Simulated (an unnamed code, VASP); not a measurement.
**TaS2 in two plane-wave programs**

Aim: how closely do two programs agree when they are given the same cell, functional and k mesh? The cell is a member of a volume series, scaled by 0.96 from a relaxed one, so a pressure remains.

Program: the unnamed code. Level of theory: plane waves, with VASP 6.6.1 beside it; single point at PBEsol. Results are calculated unless marked as measured.

**1. The starting structure**

The structure is trigonal, space group P-3m1 (No. 164). Conventional cell: a = 3.275 Å, b = 3.275 Å, c = 5.856 Å, α = 90.00°, β = 90.00°, γ = 120.00°. Nearest to Ta lie 6 S at 2.43 Å. Nearest to S lie 3 Ta at 2.43 Å. Farther neighbours and most contacts between anions are not listed.

Structure file:

```cif
data_structure
_symmetry_space_group_name_H-M 'P 1'
_symmetry_Int_Tables_number 1
_cell_length_a 3.2752
_cell_length_b 3.2752
_cell_length_c 5.8559
_cell_angle_alpha 90.000
_cell_angle_beta 90.000
_cell_angle_gamma 120.000
_cell_volume 54.40
loop_
_atom_site_label
_atom_site_type_symbol
_atom_site_fract_x
_atom_site_fract_y
_atom_site_fract_z
_atom_site_occupancy
Ta1 Ta 0.00000 0.00000 0.00000 1
S2 S 0.33333 0.66667 0.25958 1
S3 S 0.66667 0.33333 0.74042 1
```

**2. VASP: single point, PBEsol, volume scaled by 0.96**

With cell and atoms fixed, the geometry can't cause a difference; cores, projectors, grids and the points listed under the comparison can.

Lines of VASP's logs that name or quote its potential files are left out.

INCAR reads:

```
SYSTEM = TaS2
PREC = Accurate
ENCUT = 400
EDIFF = 1E-06
NELM = 100
ISMEAR = 0
SIGMA = 0.05
LREAL = .FALSE.
ALGO = Normal
GGA = PS
NBANDS = 17
LASPH = .TRUE.
LORBIT = 11
LWAVE = .FALSE.
LCHARG = .FALSE.
KPAR = 2
ISIF = 2
```

POSCAR reads:

```
TaS2
1.0
    3.2752108350      0.0000000000      0.0000000000
   -1.6376054175      2.8364157859      0.0000000000
    0.0000000000      0.0000000000      5.8558724887
Ta S
1 2
Direct
    0.0000000000      0.0000000000      0.0000000000
    0.3333333333      0.6666666667      0.2595803480
    0.6666666667      0.3333333333      0.7404196520
```

KPOINTS reads:

```
Automatic mesh
0
Gamma
9 9 5
0 0 0
```

Potentials, in the order of the species: Ta_pv and S (PBE family, release 64).

Launch:

```
mpirun -np 2 vasp_std
```

Numbers of over 12 decimals in the logs are rounded to 6 here.

The program printed:

```text
[banner, memory and clock lines left out]
running    2 mpi-ranks, on    1 nodes
 distrk:  each k-point on    1 cores,    2 groups
 distr:  one band on    1 cores,    1 groups

 POSCAR found type information on POSCAR TaS
 POSCAR found :  2 types and       3 ions
|                                                                             |
|               ----> ADVICE to this user running VASP <----                  |
|                                                                             |
|     You enforced a specific xc type in the INCAR file but a different       |
|     [... a line on the potential file left out ...]
|     I HOPE YOU KNOW WHAT YOU ARE DOING!                                     |
|                                                                             |

 LDA part: xc-table for (Slater+PW92), standard interpolation
 POSCAR, INCAR and KPOINTS ok, starting setup
 FFT: planning ... GRIDC
 FFT: planning ... GRID_SOFT
 FFT: planning ... GRID
 WAVECAR not read
 entering main loop
       N       E                     dE             d eps       ncg     rms          rms(c)
DAV:   1     0.124739020887E+03    0.12474E+03   -0.10201E+04  1708   0.101E+03
DAV:   2    -0.209261464242E+02   -0.14567E+03   -0.14314E+03  2253   0.269E+02
DAV:   3    -0.258339854333E+02   -0.49078E+01   -0.48715E+01  2174   0.493E+01
DAV:   4    -0.258842932369E+02   -0.50308E-01   -0.50283E-01  2329   0.543E+00
DAV:   5    -0.258851156844E+02   -0.82245E-03   -0.82231E-03  2236   0.659E-01    0.217E+01
DAV:   6    -0.246719401511E+02    0.12132E+01   -0.49101E+00  2022   0.142E+01    0.111E+01
DAV:   7    -0.245478297528E+02    0.12411E+00   -0.79456E-01  1882   0.512E+00    0.421E+00
DAV:   8    -0.245324409763E+02    0.15389E-01   -0.15300E-01  2279   0.251E+00    0.113E+00
DAV:   9    -0.245294860093E+02    0.29550E-02   -0.72572E-03  2177   0.624E-01    0.458E-01
DAV:  10    -0.245290383183E+02    0.44769E-03   -0.40653E-03  2017   0.405E-01    0.739E-02
DAV:  11    -0.245290608216E+02   -0.22503E-04   -0.36341E-04  1922   0.119E-01    0.359E-02
DAV:  12    -0.245290697678E+02   -0.89462E-05   -0.63620E-05  2168   0.565E-02    0.166E-02
DAV:  13    -0.245290667399E+02    0.30279E-05   -0.20895E-05  2034   0.310E-02    0.428E-03
DAV:  14    -0.245290668094E+02   -0.69513E-07   -0.10031E-06  1067   0.781E-03
   1 F= -.24529067E+02 E0= -.24527714E+02  d E =-.270639E-02
```

Parts of OUTCAR (step 2):

```text
ion  position               nearest neighbor table
   1  0.000  0.000  0.000-   2 2.43   3 2.43   3 2.43   2 2.43   3 2.43   2 2.43
   2  0.333  0.667  0.260-   1 2.43   1 2.43   1 2.43
   3  0.667  0.333  0.740-   1 2.43   1 2.43   1 2.43

  LATTYP: Found a hexagonal cell.
 ALAT       =     3.2752108350
 C/A-ratio  =     1.7879375661

 Subroutine GETGRP returns: Found 12 space group operations
 (whereof 12 operations were pure point group operations)

The static configuration has the point symmetry D_3d.

 Found     50 irreducible k-points:

   k-points           NKPTS =     50   k-points in BZ     NKDIM =     50   number of bands    NBANDS=     17

   dimension x,y,z NGX =    24 NGY =   24 NGZ =   40
   dimension x,y,z NGXF=    48 NGYF=   48 NGZF=   80

   ENCUT  =  400.0 eV  29.40 Ry    5.42 a.u.   5.34  5.34  9.55*2*pi/ulx,y,z

   NELECT =      23.0000    total number of electrons

 k-points in reciprocal lattice and weights: Automatic mesh
   0.00000000  0.00000000  0.00000000       0.002
   0.11111111 -0.00000000  0.00000000       0.015
   0.22222222 -0.00000000  0.00000000       0.015
   0.33333333  0.00000000  0.00000000       0.015
   0.44444444 -0.00000000  0.00000000       0.015
   0.11111111  0.11111111  0.00000000       0.015
   0.22222222  0.11111111  0.00000000       0.030
   0.33333333  0.11111111  0.00000000       0.030
   0.44444444  0.11111111  0.00000000       0.015
[...]
-0.22222222 -0.44444444  0.40000000       0.030
   0.33333333  0.33333333  0.40000000       0.010

 average (electrostatic) potential at core
       1 -37.1254       2 -85.9069       3 -85.9069

 E-fermi :   5.9429

 k-point     1 :       0.0000    0.0000    0.0000
  band No.  band energies     occupation
    ...
      8       2.0951      2.00000
      9       4.7288      2.00000
     10       5.5363      2.00000
     11       5.5363      2.00000
     12       5.8887      1.87450
     13       6.1946      0.00000
     14       6.1946      0.00000
     15      10.0442      0.00000
     16      10.0442      0.00000
     17      11.4263      0.00000

 k-point     2 :       0.1111   -0.0000    0.0000
  band No.  band energies     occupation
    ...
      8       2.1974      2.00000
      9       4.1289      2.00000
     10       4.8035      2.00000
     11       4.8410      2.00000
     12       5.8692      1.96288
     13       6.6978      0.00000
     14       6.9314      0.00000
     15       9.7649      0.00000
     16      10.0681      0.00000
     17      12.4380      0.00000

 k-point     3 :       0.2222   -0.0000    0.0000
  band No.  band energies     occupation
    ...
      8       2.1737      2.00000
      9       2.3562      2.00000
     10       4.1304      2.00000
     11       4.4009      2.00000
     12       5.5185      2.00000
     13       7.2998      0.00000
     14       7.6381      0.00000
     15      10.2888      0.00000
     16      10.3837      0.00000
     17      13.2525      0.00000

  Total        2.0250562      2.0250562      2.1870947      0.0000000      0.0000000      0.0000000
  in kB       59.6412709     59.6412709     64.4135748      0.0000000      0.0000000      0.0000000
  external PRESSURE =      61.2320389 kB  Pullay stress =       0.0000000 kB

  energy-cutoff  :      400.00
  volume of cell :       54.40
      direct lattice vectors                 reciprocal lattice vectors
     3.275210835  0.000000000  0.000000000     0.305323856  0.176278810  0.000000000
    -1.637605418  2.836415786  0.000000000     0.000000000  0.352557620  0.000000000
     0.000000000  0.000000000  5.855872489     0.000000000  0.000000000  0.170768746

 POSITION                                       TOTAL-FORCE (eV/Angst)
 -----------------------------------------------------------------------------------
      0.00000      0.00000      0.00000         0.000000      0.000000     -0.000000
     -0.00000      1.89094      1.52007         0.000000      0.000000      0.683156
      1.63761      0.94547      4.33580        -0.000000     -0.000000     -0.683156
 -----------------------------------------------------------------------------------
    total drift:                               -0.000000     -0.000000      0.000000

  FREE ENERGIE OF THE ION-ELECTRON SYSTEM (eV)
  ---------------------------------------------------
  free  energy   TOTEN  =       -24.5290668094 eV

  energy  without entropy=      -24.5263604167  energy(sigma->0) =      -24.52771361

 total charge
# of ion       s       p       d       tot
------------------------------------------
    1        0.316   6.244   2.372   8.932
    2        1.351   2.376   0.000   3.727
    3        1.351   2.376   0.000   3.727
--------------------------------------------------
tot          3.017  10.997   2.372  16.386

[... 3 further parts left out ...]
```

The k-mesh is coarse for a metal. The scan keeps the cell's shape and the fractional positions fixed.

**3. The unnamed code: single point, PBEsol, volume scaled by 0.96**

The unnamed code runs on its default PAW (the set named soft_2) files.

The same cell, functional, mesh and smearing now go to the unnamed code, which takes its cutoff from its data sets.

input.yaml reads:

```yaml
crystal:
  lattice:
    - [3.275210835, 0.0, 0.0]
    - [-1.6376054175, 2.8364157859, 0.0]
    - [0.0, 0.0, 5.8558724887]
  atoms:
    - { symbol: Ta, position: [0.0, 0.0, 0.0] }
    - { symbol: S, position: [0.3333333333, 0.6666666667, 0.259580348] }
    - { symbol: S, position: [0.6666666667, 0.3333333333, 0.740419652] }
hamiltonian:
  xc: pbesol
  pseudopotentials: { kind: paw }
kpoints:
  mp_grid: { grid: [9, 9, 5] }
scf:
  occupations: { method: gaussian, width: 0.05 }
  n_extra_bands: 4
output:
  forces: true
  stress: true
  eigenvalues: true
```

Launch:

```
dft run input.yaml --threads 2 --pin off --max-ram 4608MiB --backend cpu --events-out ev --progress --plain --runs-dir out
```

The program printed:

```text
scf.n_extra_bands = 4 over 13 filled bands (N_el = 25.0): the run solves 17 bands
Engine: dft, aarch64-unknown-linux-gnu
Pseudopotentials: kind: paw
Pseudopotential: Ta, paw, valence charge 13, recommended cutoff 420 eV (normal), Ta.paw
Pseudopotential: S, paw, valence charge 6, recommended cutoff 420 eV (normal), S.paw
Functional definition: PBEsol
  exchange = pbesol_x
  correlation = pbesol_c
Crystal: 3 atoms, lattice volume = 54.400 Å³
Basis set: ecut = 420 eV, 1087 PW (Γ), exchange–correlation on 48×48×80 points (8 copies of the dense FFT grid, shifted against one another)
Bands: 17, of which v1, the nominal top of the filled ones, is band 13 counted from 1 (12 counted from 0)
Symmetry: 12 space group operations
Space group: P-3m1 (ITA 164), of the structure as read, at distance tolerance 3.8e-5 Å
k-points: 50 of 405
Non-local potential: Ta, projectors of the file, l = 0: 3, l = 1: 2, l = 2: 2, l = 3: 1
Non-local potential: S, projectors of the file, l = 0: 2, l = 1: 2, l = 2: 2
PAW form: soft (Blöchl's): semilocal exchange-correlation on the pseudo side does not see the compensation charge
PAW frozen core: Ta, regenerated for the run's functional, and the local potential with it (the file was generated under x = pbe(κ = 0.804, μ = 0.219515), c = pbe(β = 0.066725))
PAW frozen core: S, regenerated for the run's functional, and the local potential with it (the file was generated under x = pbe(κ = 0.804, μ = 0.219515), c = pbe(β = 0.066725))
PAW one-centre angular grid: Ta, 590 points (default); XC on 64 Gauss nodes
PAW one-centre angular grid: S, 110 points (default); XC on 64 Gauss nodes
Initial density: superposition of atomic densities (neutral atoms: chi_scale 0, normalization atom), corrected by the library's trained network
Initial wavefunctions: pseudopotential atomic-orbital guess
Functional: x = pbesol(κ = 0.804, μ = 0.123457), c = pbesol(β = 0.046)
SCF iter   1: F=—  HF=-11579.539369 eV  |F-HF|=—  |Δ(HF+E_count)|=         —  Δρ=6.26e-3  dr2=3.24e-2  ethr=1.77e-3  ⟨swp⟩=5.7  Hψ=4754  notcnv=0
preconditioner: auto → Kerker (q_TF=auto, 2.397 Å⁻¹)  [metal: Δε(μ)=0.026 eV  Ē_g=9.034 eV  σ=0.050 eV  W_gap=0.27  n_scr=10 (ndim 8)  ℏωp=20.8 eV  f_vac=0.007  D(μ)=1.95/eV (n_scr^D=22)]
SCF iter   2: F=—  HF=-11579.532431 eV  |F-HF|=—  |Δ(HF+E_count)|=   6.94e-3  Δρ=2.42e-3  dr2=3.66e-3  ethr=1.30e-4  ⟨swp⟩=1.9  Hψ=1343  notcnv=0  defer=11
preconditioner: auto → none  [insulator: Δε(μ)=0.090 eV  Ē_g=9.071 eV  σ=0.050 eV  W_gap=0.50  n_scr=10 (ndim 8)  ℏωp=20.8 eV  f_vac=0.007  D(μ)=2.12/eV (n_scr^D=22)  ε∞_Penn≈6.2]
SCF iter   3: F=—  HF=-11579.531868 eV  |F-HF|=—  |Δ(HF+E_count)|=   5.63e-4  Δρ=6.19e-4  dr2=3.37e-4  ethr=1.46e-5  ⟨swp⟩=2.0  Hψ=1262  notcnv=0  defer=11
SCF iter   4: F=—  HF=-11579.531861 eV  |F-HF|=—  |Δ(HF+E_count)|=   6.74e-6  Δρ=2.34e-4  dr2=7.26e-5  ethr=1.35e-6  ⟨swp⟩=2.0  Hψ=1158  notcnv=0  defer=11
SCF iter   5: F=—  HF=-11579.531808 eV  |F-HF|=—  |Δ(HF+E_count)|=   5.31e-5  Δρ=7.06e-5  dr2=1.96e-6  ethr=2.90e-7  ⟨swp⟩=2.0  Hψ=1140  notcnv=0  defer=11
SCF iter   6: F=-11579.531809 eV  HF=-11579.531809 eV  |F-HF|=4.25e-8  |Δ(HF+E_count)|=   1.02e-6  Δρ=1.16e-5  dr2=4.45e-8  ethr=4.00e-10  ⟨swp⟩=5.5  Hψ=3983  notcnv=0
SCF 1 converged in 6 iterations: F = -11579.531809 eV  dr2 = 4.45e-8
  greatest PAW one-centre occupation: 1.000 electrons in one spin orbital (limit 2), on the Ta atom at site 0 (counted from 0), in its partial waves of l = 0
SCF converged after 6 iterations
Free energy (F): -11579.531809 eV
Harris-Foulkes:  -11579.531809 eV  (|F-HF|=4.25e-8)
Internal energy: -11579.529128 eV  (E = F + TS)
E sigma→0 (E₀):  -11579.530469 eV
Entropy (-TS):   -0.002681 eV (-0.894 meV/atom)
Fermi energy:    11.193362 eV
--- Per-component energies (eV) ---
  E_band       = -169.800536
  E_kinetic    = 583.852354
  E_local      = -1347.915939  (includes V_loc(G=0)·N_el)
  E_nonlocal   = 74.867979
  E_hartree    = 513.155358
  E_xc         = -411.206126
  E_vxc        = -381.115747  (∫ρ·V_xc dr)
  E_paw        = -9441.332866  (= ΣΔE_a)
  E_vpaw       = -125.805261  (= ΣTr[D̂ρ^β])
  E_aug_tail   = 0.000138  (compensation charges beyond the density's cutoff)
  E_ewald      = -1551.287571
  E_core_change = 0.337545  (= ΣΔE_core)
  E_smearing   = -0.002681  (= −TS)
  E_closure    = 0.000000  (closes the sum)
  Σ components = -11579.531809   (vs F -11579.531809, Δ=0.00e0)
--- Forces (eV/Å), atoms counted from 1 ---
  atom   1  Ta     0.00000000     0.00000000     0.00000000
  atom   2  S      0.00000000    -0.00000000     0.66088813
  atom   3  S     -0.00000000     0.00000000    -0.66088813
  max |Σ_I F_I| component: 1.71e-30 eV/Å
--- Stress (GPa, compression-positive) ---
        5.826386       0.000000       0.000000
       -0.000000       5.826386      -0.000000
        0.000000      -0.000000       6.228228
  P = ⅓ Tr σ = 5.9603 GPa (59.603 kbar)
--- Band table (eV; the first three rows and the last of 50) ---
  k-point 0: bands = [... 9 lower, 9.9810, 10.7800, 10.7800, 11.1373, 11.4398, 11.4398, 15.2823, 15.2823]
  k-point 1: bands = [... 9 lower, 8.9591, 10.7175, 10.7175, 11.4284, 11.4284, 11.8293, 15.4439, 15.4439]
  k-point 2: bands = [... 9 lower, 7.6520, 10.6209, 10.6209, 11.4094, 11.4094, 12.3508, 15.7202, 15.7202]
  k-point 49: bands = [... 9 lower, 7.3788, 7.6386, 7.6386, 12.6356, 12.6356, 12.9081, 16.5438, 16.5438]
```

Wall time 2.4 s (2 threads of Arm Neoverse N1, shared host); peak memory 0.34 GiB.

The run ends at a pressure of 5.96 GPa, with forces up to 0.66 eV/Å.

**4. Differences**

Known differences besides the potentials themselves: the data sets hold 25 valence electrons in the unnamed code (default PAW (the set named soft_2) files) and 23 in VASP; the cutoff is 420 eV in the unnamed code and 400 eV in VASP; the unnamed code makes its cores anew for this functional, VASP keeps those of its PBE data sets. Total energies have different zeros and are not compared.

The two programs side by side:

| quantity | unnamed code | VASP | difference |
| --- | --- | --- | --- |
| pressure (GPa) | 5.96 | 6.12 | -0.16 |

Forces (eV/Å; atoms numbered as in POSCAR):

| atom | unnamed code x, y, z | VASP x, y, z |
| --- | --- | --- |
| Ta1 | 0.000, 0.000, 0.000 | 0.000, 0.000, 0.000 |
| S2 | 0.000, 0.000, 0.661 | 0.000, 0.000, 0.683 |
| S3 | 0.000, 0.000, -0.661 | 0.000, 0.000, -0.683 |

The forces differ by 10 meV/Å r.m.s., which is 3.3 % of the r.m.s. force of 0.32 eV/Å (both taken over all components).

**5. The unnamed code: single point, PBEsol, volume scaled by 1.02**

A single point gives forces, pressure and levels at one fixed geometry, so differences don't come from the geometry; what else differs is listed under the comparison. The cell compared in this pair holds 57.80 Å³, against 54.40 Å³ for the pair before.

The cell is a member of a volume series, scaled by 1.02 from a relaxed one, so a pressure remains.

input.yaml, the sections that differ from step 3:

```yaml
crystal:
  lattice:
    - [3.3420702537, 0.0, 0.0]
    - [-1.6710351268, 2.8943177409, 0.0]
    - [0.0, 0.0, 5.9754129549]
  atoms:
    - { symbol: Ta, position: [0.0, 0.0, 0.0] }
    - { symbol: S, position: [0.3333333333, 0.6666666667, 0.259580348] }
    - { symbol: S, position: [0.6666666667, 0.3333333333, 0.740419652] }
output:
  forces: true
  stress: true
  eigenvalues: true
  write_density: true
  write_potential: true
  elf: true
  volumetric_format: npy
# hamiltonian, kpoints, scf: as in step 3
```

The program printed:

```text
[...]
Crystal: 3 atoms, lattice volume = 57.800 Å³
Basis set: ecut = 420 eV, 1147 PW (Γ), exchange–correlation on 48×48×80 points (8 copies of the dense FFT grid, shifted against one another)
Bands: 17, of which v1, the nominal top of the filled ones, is band 13 counted from 1 (12 counted from 0)
Symmetry: 12 space group operations
[...]
k-points: 50 of 405
[...]
--- Band table (eV; the first three rows and the last of 50) ---
  k-point 0: bands = [... 9 lower, 9.0367, 9.7753, 9.7753, 10.2690, 10.5183, 10.5183, 14.0963, 14.0963]
  k-point 1: bands = [... 9 lower, 8.1167, 9.7191, 9.7191, 10.5087, 10.5087, 10.8405, 14.2350, 14.2350]
  k-point 2: bands = [... 9 lower, 6.8988, 9.6316, 9.6316, 10.4929, 10.4929, 11.2701, 14.4697, 14.4697]
  k-point 49: bands = [... 9 lower, 6.6026, 6.8278, 6.8278, 11.6499, 11.6499, 11.8651, 15.2735, 15.2735]
[key lines of the parts left out:]
SCF converged after 7 iterations
Free energy (F): -11579.560994 eV
Fermi energy:    10.271732 eV
P = ⅓ Tr σ = -2.7583 GPa (-27.583 kbar)
```

Wall time 3.5 s (2 threads); peak memory 0.34 GiB; 6.2 s of CPU time.

The run ends at a pressure of -2.76 GPa, with forces up to 0.32 eV/Å.

**6. VASP: single point, PBEsol, volume scaled by 1.02**

The same cell, functional, mesh and smearing now go to VASP, with its own data sets and cutoff.

INCAR is that of step 2.

POSCAR reads:

```
TaS2
1.0
    3.3420702537      0.0000000000      0.0000000000
   -1.6710351268      2.8943177409      0.0000000000
    0.0000000000      0.0000000000      5.9754129549
Ta S
1 2
Direct
    0.0000000000      0.0000000000      0.0000000000
    0.3333333333      0.6666666667      0.2595803480
    0.6666666667      0.3333333333      0.7404196520
```

KPOINTS is that of step 2.

Launch:

```
mpirun -np 2 vasp_std
```

The program printed:

```text
[banner, memory and clock lines left out]
running    2 mpi-ranks, on    1 nodes
[...]
[... a notice as in an earlier step ...]

 LDA part: xc-table for (Slater+PW92), standard interpolation
 POSCAR, INCAR and KPOINTS ok, starting setup
[...]
entering main loop
       N       E                     dE             d eps       ncg     rms          rms(c)
DAV:   1     0.125971812487E+03    0.12597E+03   -0.10025E+04  1716   0.990E+02
DAV:   2    -0.208125631785E+02   -0.14678E+03   -0.14452E+03  2217   0.268E+02
DAV:   3    -0.260133714426E+02   -0.52008E+01   -0.51706E+01  2262   0.499E+01
DAV:   4    -0.260682784422E+02   -0.54907E-01   -0.54865E-01  2310   0.560E+00
[...]
DAV:  12    -0.245624450507E+02   -0.13232E-04   -0.31472E-05  2105   0.433E-02    0.115E-02
DAV:  13    -0.245624442175E+02    0.83319E-06   -0.10832E-05  2053   0.221E-02    0.424E-03
DAV:  14    -0.245624443003E+02   -0.82782E-07   -0.92328E-07  1157   0.652E-03
   1 F= -.24562444E+02 E0= -.24560999E+02  d E =-.289146E-02
```

Parts of OUTCAR (step 6):

```text
  Total       -0.9432448     -0.9432448     -0.9898365     -0.0000000      0.0000000      0.0000000
  in kB      -26.1460010    -26.1460010    -27.4374887     -0.0000000      0.0000000      0.0000000
  external PRESSURE =     -26.5764969 kB  Pullay stress =       0.0000000 kB

 POSITION                                       TOTAL-FORCE (eV/Angst)
 -----------------------------------------------------------------------------------
      0.00000      0.00000      0.00000         0.000000     -0.000000      0.000000
     -0.00000      1.92955      1.55110         0.000000     -0.000000     -0.305410
      1.67104      0.96477      4.42431        -0.000000      0.000000      0.305410
 -----------------------------------------------------------------------------------
    total drift:                               -0.000000     -0.000000      0.000000

  FREE ENERGIE OF THE ION-ELECTRON SYSTEM (eV)
  ---------------------------------------------------
  free  energy   TOTEN  =       -24.5624443003 eV

  energy  without entropy=      -24.5595528366  energy(sigma->0) =      -24.56099857

[... 1 part as in an earlier step ...]

[... 2 further parts left out ...]
[key lines of the parts left out:]
E-fermi :   5.3271
```

The run ends at a pressure of -2.66 GPa, with forces up to 0.31 eV/Å.

[end of part 1 of 2]

[Lines on the potential files, build, host, timing and source positions are cut from VASP's logs without a mark.]

[Logs are printed without paths, hosts, clocks, repeated set-up lines and the standing remarks that a program may print on its own settings, such as how far it seeks lower states.]

[Hosts, paths, dates, database ids (printed as entryN), source tags and the programs' standing remarks are cut or masked in the printed files.]
